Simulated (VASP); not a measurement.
SmClF: single point with PBEsol

The system is SmClF.

```xyz
6
Lattice="3.6524 0.0000 0.0000 0.0000 3.6524 0.0000 0.0000 0.0000 8.9263" Properties=species:S:1:pos:R:3 pbc="T T T"
Sm    0.0000    1.8262    7.2015
Sm    1.8262    0.0000    1.7248
Cl    0.0000    1.8262    3.0095
Cl    1.8262    0.0000    5.9169
F     1.8262    1.8262    0.0000
F     0.0000    0.0000    0.0000
```

The cell comes from a database or a generator and needn't be the stable form of this composition.

```
Program                : VASP 6.6.1
Task                   : single point
Functional             : PBEsol
Potentials or basis    : VASP PAW PBE potentials, release 64 (Sm, Cl, F)
Cutoff                 : 520 eV
k mesh                 : 7 × 7 × 3
Occupations            : gaussian, width 0.02 eV
Spin                   : collinear spin, ferromagnetic start
Starting moments       : [5.0, 5.0, 0.0, 0.0, 0.0, 0.0] μB
Further INCAR settings : ALGO = Fast; EDIFF = 1.00e-07
```

```yaml
Pressure: 0.3 GPa
Largest_force: 1.211 eV/Å
Band_gap_on_the_k_mesh: none (metal or under the smearing width)
Net_moment: 12.00 μB per cell
Site_moments: Sm +5.63; Cl -0.03; F -0.02 μB
Valence_electrons_inside_the_program's_atomic_spheres: Sm 13.67; Cl 5.12; F 6.09
```

Forces in eV/Å, atoms in the order of the input:
```
Sm   0.000  0.000  1.211
Sm   0.000  0.000 -1.211
Cl   0.000  0.000 -0.071
Cl   0.000  0.000  0.071
F    0.000  0.000  0.000
F    0.000  0.000  0.000
```

Stress tensor (GPa, compression positive):
```
 3.94  0.00  0.00
 0.00  3.94  0.00
 0.00  0.00 -6.97
```

Levels at points of the mesh, in eV from the Fermi level:
Spin up:
| k point | band 34 | band 35 | band 36 | band 37 | band 38 | band 39 |
| --- | --- | --- | --- | --- | --- | --- |
| (0.00, 0.00, 0.00) | -0.14 | -0.10 | -0.09 | -0.09 | -0.05 | 0.15 |
Spin down:
```tsv
k point	band 21	band 22	band 23	band 24	band 25	band 26	band 27	band 28
(0.00, 0.00, 0.00)	-5.46	-5.44	-5.14	-5.14	0.01	0.75	1.38	1.96
```

Wall time 24 min on 1 thread of Intel(R) Xeon(R) Platinum 8559C (Emerald Rapids), with other jobs on the host, peak memory 0.37 GiB.

Caveat: the magnetic or orbital state may not be the lowest; the PAW data sets were made with another functional, which shifts forces and pressure a little; spin-orbit coupling is left out, which moves the levels of the heavy elements; this functional lacks dispersion, which binds the layers, so the pressure and a relaxed spacing across them are unreliable; without U or exact exchange the f levels are misplaced, which can close gaps and shift moments and volumes. With open d or f shells a metallic result of PBEsol can be an artefact of self-interaction; +U or a hybrid may open a gap.
